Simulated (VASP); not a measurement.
# La2O3: pressure against volume scale, fitted and tested on a withheld row

System: La2O3, 2 La and 3 O in the cell, space group P-3m1. From the study “La2O3: structure and properties in VASP”.

Method: rev-vdW-DF2; plane waves and PAW (La, O) (VASP 6.6.1). Settings shared by all rows: PAW datasets (La, O), PAW release PBE 64, 7×7×4 k-mesh, ENCUT 520 eV, ISMEAR 0, SIGMA 0.05 eV. Spin-orbit coupling is left out, and with elements this heavy it would split and shift bands near the edges, and it can change the kind of a small gap. No search among competing phases was made, and a listed structure need not be the one stable at ambient conditions. All values are for a static lattice at zero temperature.

Computed values, one withheld:

```
volume scale  pressure (GPa)
        0.94            9.67
        0.96            6.11
        0.98               ?
           1            0.02
        1.02           -2.57
        1.04           -4.89
        1.06           -6.99
```

Q: What pressure should the row at volume scale = 0.98 hold? Fit a suitable law to the other rows.

**Law.** The bulk modulus is B = −dP/d ln V, and it changes with volume, so the pressure is fitted as a parabola in u = ln(V/1). In symbols, P = c0 + c1 u + c2 u², with pressure in GPa.

**Fit.** Least squares on 6 rows gives c0 = 0.026602, c1 = -137.386 and c2 = 295.316.

```
volume scale          u  computed     fit  computed − fit
        0.94  -0.061875      9.67   9.658           0.012
        0.96  -0.040822      6.11   6.127          -0.017
           1          0      0.02   0.027          -0.007
        1.02   0.019803     -2.57  -2.578           0.008
        1.04   0.039221     -4.89  -4.908           0.018
        1.06   0.058269     -6.99  -6.976          -0.014
```

At V = 1, where u = 0, the slope gives B = −dP/d ln V = 137 GPa. The fit crosses zero pressure at u = 1.9e-4, V = 1.

Shape and fractional positions are held, so this modulus can lie above that of a cell free to relax.

**Prediction.** At volume scale = 0.98, u = -0.020203, so the law predicts 2.923 GPa. The computed value is 2.90 GPa, 0.023 below the prediction (0.8 % of it). The row lies between fitted rows, so this is an interpolation. The miss is 1.7 times the rms residual of the fit, 0.013.

Wall times in the study that this comes from, which may hold more runs than are used here (VASP, SCF, rev-vdW-DF2, La2O3, 5 atoms, k-mesh 7×7×4, cutoff 520 eV): 7 runs, 88 s to 1.9 min each, on 4 MPI ranks of Intel Xeon Platinum 8559C (Emerald Rapids), shared host.

[Lines on the potential files, build, host, timing and source positions are cut from VASP's logs without a mark.]

[Logs are printed without paths, hosts, clocks, repeated set-up lines and the standing remarks that a program may print on its own settings, such as how far it seeks lower states.]

[Hosts, paths, dates, database ids (printed as entryN), source tags and the programs' standing remarks are cut or masked in the printed files.]

[A measured line is paired with the nearest computed mode of its activity, which favours agreement.]

[In band tables of VASP the shares of atoms and orbitals are scaled to a sum of 1 inside the atoms' spheres.]
